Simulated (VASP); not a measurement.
# Hf2Ga (I4/mcm) in VASP: single point with PBEsol

Aim: the single point of Hf2Ga with PBEsol.

Program: VASP 6.6.1. These are calculated values, not measurements. Logs are shortened: lines on timing, memory, paths and dates and some standing lists are left out, and cuts for length are marked.

**1. The cell of the first run**

The structure is tetragonal, space group I4/mcm (No. 140). The conventional cell has a = 6.690 Å, b = 6.690 Å, c = 5.294 Å, α = 90.00°, β = 90.00°, γ = 90.00°. Hf (site symmetry m2m) has 4 Ga at 2.84 Å and 11 Hf at 3.03 to 3.56 Å within 3.7 Å. Within 3.5 Å of Ga (site symmetry 422) lie 2 Ga at 2.65 Å and 8 Hf at 2.84 Å.

**2. Single point, PBEsol**

INCAR

```
ALGO     = Normal         # electronic algorithm
EDIFF    = 1E-6           # SCF threshold, eV
ENCUT    = 500            # plane-wave cutoff, eV
GGA      = PS             # functional
GGA_COMPAT= F            
ISIF     = 2              # what is computed and relaxed
ISMEAR   = 0              # smearing method
LASPH    = T              # aspherical terms in the spheres
LCHARG   = F              # write CHGCAR
LREAL    = F              # projectors in reciprocal space
LWAVE    = F              # write WAVECAR
NBANDS   = 42             # bands
NELM     = 120            # most SCF steps
PREC     = Accurate       # precision mode
SIGMA    = 0.1            # smearing width, eV
```

KPOINTS

```
k-points
0
Gamma
  4 4 4
```

POSCAR

```
Hf2Ga
1.0
   -3.3450000000      3.3450000000      2.6470000000
    3.3450000000     -3.3450000000      2.6470000000
    3.3450000000      3.3450000000     -2.6470000000
Hf Ga
4 2
Direct
    0.1600000000      0.6600000000      0.8200000000
    0.6600000000      0.8400000000      0.5000000000
    0.8400000000      0.3400000000      0.1800000000
    0.3400000000      0.1600000000      0.5000000000
    0.7500000000      0.7500000000      0.0000000000
    0.2500000000      0.2500000000      0.0000000000
```

Potentials or basis: VASP PAW PBE potentials, release 64 (Hf_pv, Ga_d).

On the command line:

```
cat potpaw_PBE.64/Hf_pv/POTCAR potpaw_PBE.64/Ga_d/POTCAR > POTCAR
mpirun -np 1 vasp_std > vasp.out
```

OUTCAR:

```text
EDIFF = 1E-6
   ENCUT = 500
   GGA = PS
   ISIF = 2
   ISMEAR = 0
   LASPH = T
   LREAL = F
   NELM = 120
   PREC = Accurate

 ion  position               nearest neighbor table
   1  0.160  0.660  0.820-   5 2.84   6 2.84   5 2.84   6 2.84   3 3.03   3 3.15   3 3.15   2 3.40
                             4 3.40   4 3.40   2 3.40   2 3.56   4 3.56   4 3.56   2 3.56
   2  0.660  0.840  0.500-   6 2.84   5 2.84   5 2.84   6 2.84   4 3.03   4 3.15   4 3.15   1 3.40
                             3 3.40   1 3.40   3 3.40   1 3.56   3 3.56   3 3.56   1 3.56
   3  0.840  0.340  0.180-   5 2.84   6 2.84   5 2.84   6 2.84   1 3.03   1 3.15   1 3.15   4 3.40
                             2 3.40   2 3.40   4 3.40   4 3.56   2 3.56   4 3.56   2 3.56
   4  0.340  0.160  0.500-   5 2.84   6 2.84   6 2.84   5 2.84   2 3.03   2 3.15   2 3.15   1 3.40
                             3 3.40   1 3.40   3 3.40   1 3.56   3 3.56   1 3.56   3 3.56
   5  0.750  0.750  0.000-   6 2.65   6 2.65   1 2.84   3 2.84   1 2.84   3 2.84   2 2.84   4 2.84
                             4 2.84   2 2.84
   6  0.250  0.250  0.000-   5 2.65   5 2.65   1 2.84   3 2.84   1 2.84   3 2.84   4 2.84   4 2.84
                             2 2.84   2 2.84

  LATTYP: Found a body centered tetragonal cell.
 ALAT       =     6.6900000000
 C/A-ratio  =     0.7913303438

  Lattice vectors:

 A1 = (  -3.3450000000,   3.3450000000,   2.6470000000)
 A2 = (   3.3450000000,  -3.3450000000,   2.6470000000)
 A3 = (   3.3450000000,   3.3450000000,  -2.6470000000)

Analysis of symmetry for initial positions (statically):
=====================================================================
 Subroutine PRICEL returns:
 Original cell was already a primitive cell.

 Routine SETGRP: Setting up the symmetry group for a
 body centered tetragonal supercell.

 Subroutine GETGRP returns: Found 16 space group operations
 (whereof  8 operations were pure point group operations)
 out of a pool of 16 trial point group operations.

The static configuration has the point symmetry C_4h.
 The point group associated with its full space group is D_4h.

Analysis of symmetry for dynamics (positions and initial velocities):
=====================================================================
 Subroutine PRICEL returns:
 Original cell was already a primitive cell.

 Routine SETGRP: Setting up the symmetry group for a
 body centered tetragonal supercell.

 Subroutine GETGRP returns: Found 16 space group operations
 (whereof  8 operations were pure point group operations)
 out of a pool of 16 trial point group operations.

The dynamic configuration has the point symmetry C_4h.
 The point group associated with its full space group is D_4h.

 Subroutine INISYM returns: Found 16 space group operations
 (whereof  8 operations are pure point group operations),
 and found     1 'primitive' translations

----------------------------------------------------------------------------------------

                                     Primitive cell

  volume of cell :     118.4694

  direct lattice vectors                    reciprocal lattice vectors
    -3.345000000  3.345000000  2.647000000     0.000000000  0.149476831  0.188893087
     3.345000000 -3.345000000  2.647000000     0.149476831  0.000000000  0.188893087
     3.345000000  3.345000000 -2.647000000     0.149476831  0.149476831  0.000000000

  length of vectors
     5.420761847  5.420761847  5.420761847     0.240881550  0.240881550  0.211392162

  position of ions in fractional coordinates (direct lattice)
     0.160000000  0.660000000  0.820000000
     0.660000000  0.840000000  0.500000000
     0.840000000  0.340000000  0.180000000
     0.340000000  0.160000000  0.500000000
     0.750000000  0.750000000  0.000000000
     0.250000000  0.250000000  0.000000000

  ion indices of the primitive-cell ions
   primitive index   ion index
                 1           1
                 2           2
                 3           3
                 4           4
                 5           5
                 6           6

----------------------------------------------------------------------------------------

 KPOINTS: k-points

Automatic generation of k-mesh.
 Grid dimensions read from file:
 generate k-points for:    4    4    4

 Generating k-lattice:

  Cartesian coordinates                     Fractional coordinates (reciprocal lattice)
     0.000000000  0.037369208  0.047223272     0.250000000  0.000000000 -0.000000000
     0.037369208  0.000000000  0.047223272     0.000000000  0.250000000 -0.000000000
     0.037369208  0.037369208  0.000000000     0.000000000  0.000000000  0.250000000

  Length of vectors
     0.060220388  0.060220388  0.052848040

  Shift w.r.t. Gamma in fractional coordinates (k-lattice)
     0.000000000  0.000000000  0.000000000

 Subroutine IBZKPT returns following result:
 ===========================================

 Found     13 irreducible k-points:

 Following reciprocal coordinates:
            Coordinates               Weight
  0.000000  0.000000  0.000000      1.000000
  0.250000  0.000000 -0.000000      8.000000
  0.500000  0.000000 -0.000000      4.000000
  0.250000  0.250000 -0.000000      8.000000
  0.500000  0.250000 -0.000000     16.000000
 -0.250000  0.250000  0.000000      4.000000
  0.500000  0.500000 -0.000000      2.000000
  0.250000  0.250000  0.250000      2.000000
 -0.250000  0.250000  0.250000      4.000000
  0.500000  0.500000  0.250000      4.000000
 -0.250000  0.500000  0.250000      8.000000
 -0.250000 -0.250000  0.250000      2.000000
  0.500000  0.500000  0.500000      1.000000
   k-points           NKPTS =     13   k-points in BZ     NKDIM =     13   number of bands    NBANDS=     42
   number of dos      NEDOS =    301   number of ions     NIONS =      6
   total plane-waves  NPLWV =  64000
   dimension x,y,z NGX =    40 NGY =   40 NGZ =   40
   dimension x,y,z NGXF=    80 NGYF=   80 NGZF=   80
   ions per type =               4   2
   NGX,Y,Z   is equivalent  to a cutoff of  12.27, 12.27, 12.27 a.u.
   NGXF,Y,Z  is equivalent  to a cutoff of  24.53, 24.53, 24.53 a.u.
 SYSTEM =  unknown system
   PREC   = accura    normal or accurate (medium, high low for compatibility)
   ISTART =      0    job   : 0-new  1-cont  2-samecut
   ICHARG =      2    charge: 1-file 2-atom 10-const
   ISPIN  =      1    spin polarized calculation?
   LNONCOLLINEAR =      F non collinear calculations
   LSORBIT =      F    spin-orbit coupling
   LASPH  =      T    aspherical Exc in radial PAW
   ENCUT  =  500.0 eV  36.75 Ry    6.06 a.u.   9.88  9.88  9.88*2*pi/ulx,y,z
   NELM   =    120;   NELMIN=  2; NELMDL= -5     # of ELM steps
   EDIFF  = 0.1E-05   stopping-criterion for ELM
   LREAL  =      F    real-space projection
   EDIFFG = 0.1E-04   stopping-criterion for IOM
   NSW    =      0    number of steps for IOM
   IBRION =     -1    ionic relax: 0-MD 1-quasi-New 2-CG
   NFREE  =      0    steps in history (QN), initial steepest desc. (CG)
   ISIF   =      2    stress and relaxation
   ISYM   =      2    0-nonsym 1-usesym 2-fastsym
   POTIM  = 0.5000    time-step for ionic-motion
   TEBEG  =    0.0;   TEEND  =   0.0 temperature during run
   PSTRESS=    0.0 pullay stress
   NELECT =      66.0000    total number of electrons
   NUPDOWN=      -1.0000    fix difference up-down
   EMIN   =  10.00;   EMAX   =-10.00  energy-range for DOS
   EFERMI =   0.00;   METHOD = LEGACY
   ISMEAR =     0;   SIGMA  =   0.10  broadening in eV -4-tet -1-fermi 0-gaus
   EFERMI_NEDOS =   21; number of points for ismear=-14 and -15
   IALGO  =     38    algorithm
   IMIX   =      4    mixing-type and parameters
     AMIX     =   0.40;   BMIX     =  1.00
     AMIX_MAG =   1.60;   BMIX_MAG =  1.00
  volume/ion in A,a.u.               =      19.74       133.25
  Fermi-wavevector in a.u.,A,eV,Ry     =   1.347061  2.545577 24.688787  1.814575
  Thomas-Fermi vector in A             =   2.474843
   LORBIT       =      0    0 simple, 1 ext, 2 COOP (PROOUT), +10 PAW based schemes
   GGA     = PS    functional components
   LHFCALC =     F    Hartree Fock is set to
   AEXX    =    0.0000 exact exchange contribution
   IVDW    =     0    specifies the selected vdW correction
   LEPSILON=     F    determine dielectric tensor
   LRPA    =     F    only Hartree local field effects (RPA)
 non-spin polarized calculation
 Gauss-broadening in eV      SIGMA  =   0.10
  energy-cutoff  :      500.00
  volume of cell :      118.47
 maximum number of plane-waves:      3024
   NGX = 19   NGY = 19   NGZ = 19

 number of electron      65.9999988 magnetization

 Free energy of the ion-electron system (eV)
  ---------------------------------------------------
  ext. energy  EPLUGINS =         0.00000000
  ---------------------------------------------------
  free energy    TOTEN  =       -51.21453959 eV

  energy without entropy =      -51.18450679  energy(sigma->0) =      -51.19952319

 E-fermi :   4.8400     XC(G=0): -11.6728

 val. band max:        4.7965330533   @ k =   0.5000   0.2500  -0.0000
 cond. band min:       4.8627536690   @ k =   0.5000   0.5000  -0.0000
 fundamental gap:      0.0662206158
 Fermi energy:         4.8399875290

 k-point     1 :       0.0000    0.0000    0.0000
  band No.  band energies     occupation
      1     -25.4813      2.00000
      2     -25.4599      2.00000
      3     -25.4199      2.00000
      4     -25.4199      2.00000
      5     -25.4047      2.00000
      6     -25.4047      2.00000
[... 34 lines left out ...]
     41       8.4530      0.00000
     42       8.5913      0.00000

 k-point     2 :       0.2500    0.0000   -0.0000
  band No.  band energies     occupation
      1     -25.5265      2.00000
      2     -25.5072      2.00000
      3     -25.4638      2.00000
      4     -25.3871      2.00000
      5     -25.3320      2.00000
      6     -25.3312      2.00000
[... 34 lines left out ...]
     41       8.6918      0.00000
     42       9.2247      0.00000

 k-point     3 :       0.5000    0.0000   -0.0000
  band No.  band energies     occupation
      1     -25.5451      2.00000
      2     -25.5451      2.00000
      3     -25.3878      2.00000
      4     -25.3878      2.00000
      5     -25.3301      2.00000
      6     -25.3301      2.00000
[... 34 lines left out ...]
     41       8.9241      0.00000
     42       8.9601      0.00000

 k-point     4 :       0.2500    0.2500   -0.0000
  band No.  band energies     occupation
      1     -25.5667      2.00000
      2     -25.4908      2.00000
      3     -25.4476      2.00000
      4     -25.3610      2.00000
      5     -25.3558      2.00000
      6     -25.3127      2.00000
[... 349 lines left out ...]
     41       8.4062      0.00000
     42       8.5910      0.00000

 k-point    12 :      -0.2500   -0.2500    0.2500
  band No.  band energies     occupation
      1     -25.5914      2.00000
      2     -25.4431      2.00000
      3     -25.4431      2.00000
      4     -25.3908      2.00000
      5     -25.3875      2.00000
      6     -25.3003      2.00000
[... 34 lines left out ...]
     41       9.1042      0.00000
     42       9.1140      0.00000

 k-point    13 :       0.5000    0.5000    0.5000
  band No.  band energies     occupation
      1     -25.5835      2.00000
      2     -25.4730      2.00000
      3     -25.4685      2.00000
      4     -25.3400      2.00000
      5     -25.3400      2.00000
      6     -25.3255      2.00000
[... 34 lines left out ...]
     41       9.3867      0.00000
     42       9.5739      0.00000

------------------------ aborting loop because EDIFF is reached ----------------------------------------

  FORCE on cell =-STRESS in cart. coord.  units (eV):
  Direction    XX          YY          ZZ          XY          YZ          ZX
  --------------------------------------------------------------------------------------
  -------------------------------------------------------------------------------------
  Total       -2.7350109     -2.7350109     -2.9019074      0.0000000     -0.0000000      0.0000000
  in kB      -36.9882234    -36.9882234    -39.2453273      0.0000000     -0.0000000      0.0000000
  external PRESSURE =     -37.7405914 kB  Pullay stress =       0.0000000 kB

 VOLUME and BASIS-vectors are now :
 -----------------------------------------------------------------------------
  energy-cutoff  :      500.00
  volume of cell :      118.47
      direct lattice vectors                 reciprocal lattice vectors
    -3.345000000  3.345000000  2.647000000     0.000000000  0.149476831  0.188893087
     3.345000000 -3.345000000  2.647000000     0.149476831  0.000000000  0.188893087
     3.345000000  3.345000000 -2.647000000     0.149476831  0.149476831  0.000000000

 POSITION                                       TOTAL-FORCE (eV/Angst)
 -----------------------------------------------------------------------------------
      4.41540      1.07040     -0.00000        -0.456729     -0.456729     -0.000000
      2.27460      1.07040      2.64700         0.456729     -0.456729      0.000000
     -1.07040      2.27460      2.64700         0.456729      0.456729      0.000000
      1.07040      2.27460      0.00000        -0.456729      0.456729      0.000000
      0.00000      0.00000      3.97050         0.000000      0.000000      0.000000
      0.00000      0.00000      1.32350         0.000000      0.000000      0.000000
 -----------------------------------------------------------------------------------
    total drift:                               -0.000000     -0.000000      0.000000

  FREE ENERGIE OF THE ION-ELECTRON SYSTEM (eV)
  ---------------------------------------------------
  free  energy   TOTEN  =       -51.2145395857 eV

  energy  without entropy=      -51.1845067943  energy(sigma->0) =      -51.19952319
```

Run time: 47 s. Hardware: 1 thread of Intel Xeon 8481C, shared host; peak memory 0.26 GiB.

What came out:

| Item | Value |
| --- | --- |
| Free energy | -51.2145 eV |
| Pressure | -3.8 GPa |
| Largest force | 0.646 eV/Å |
| Band gap on the k mesh | zero (bands 33 and 34 overlap by 0.90 eV) |

Forces in eV/Å, atoms in the order of the input:
```
Hf  -0.457 -0.457  0.000
Hf   0.457 -0.457  0.000
Hf   0.457  0.457  0.000
Hf  -0.457  0.457  0.000
Ga   0.000  0.000  0.000
Ga   0.000  0.000  0.000
```

Stress tensor (GPa, compression positive):
```
-3.70  0.00  0.00
 0.00 -3.70  0.00
 0.00  0.00 -3.92
```

Caveat: the k points lie up to 0.38 Å⁻¹ apart, too coarse for converged energies and pressures of a metal; the PAW data sets were made with another functional, which shifts forces and pressure a little; spin-orbit coupling is left out, which moves the levels of the heavy elements.

The gap in the log of VASP goes by the Fermi energy; the results here count the filled bands.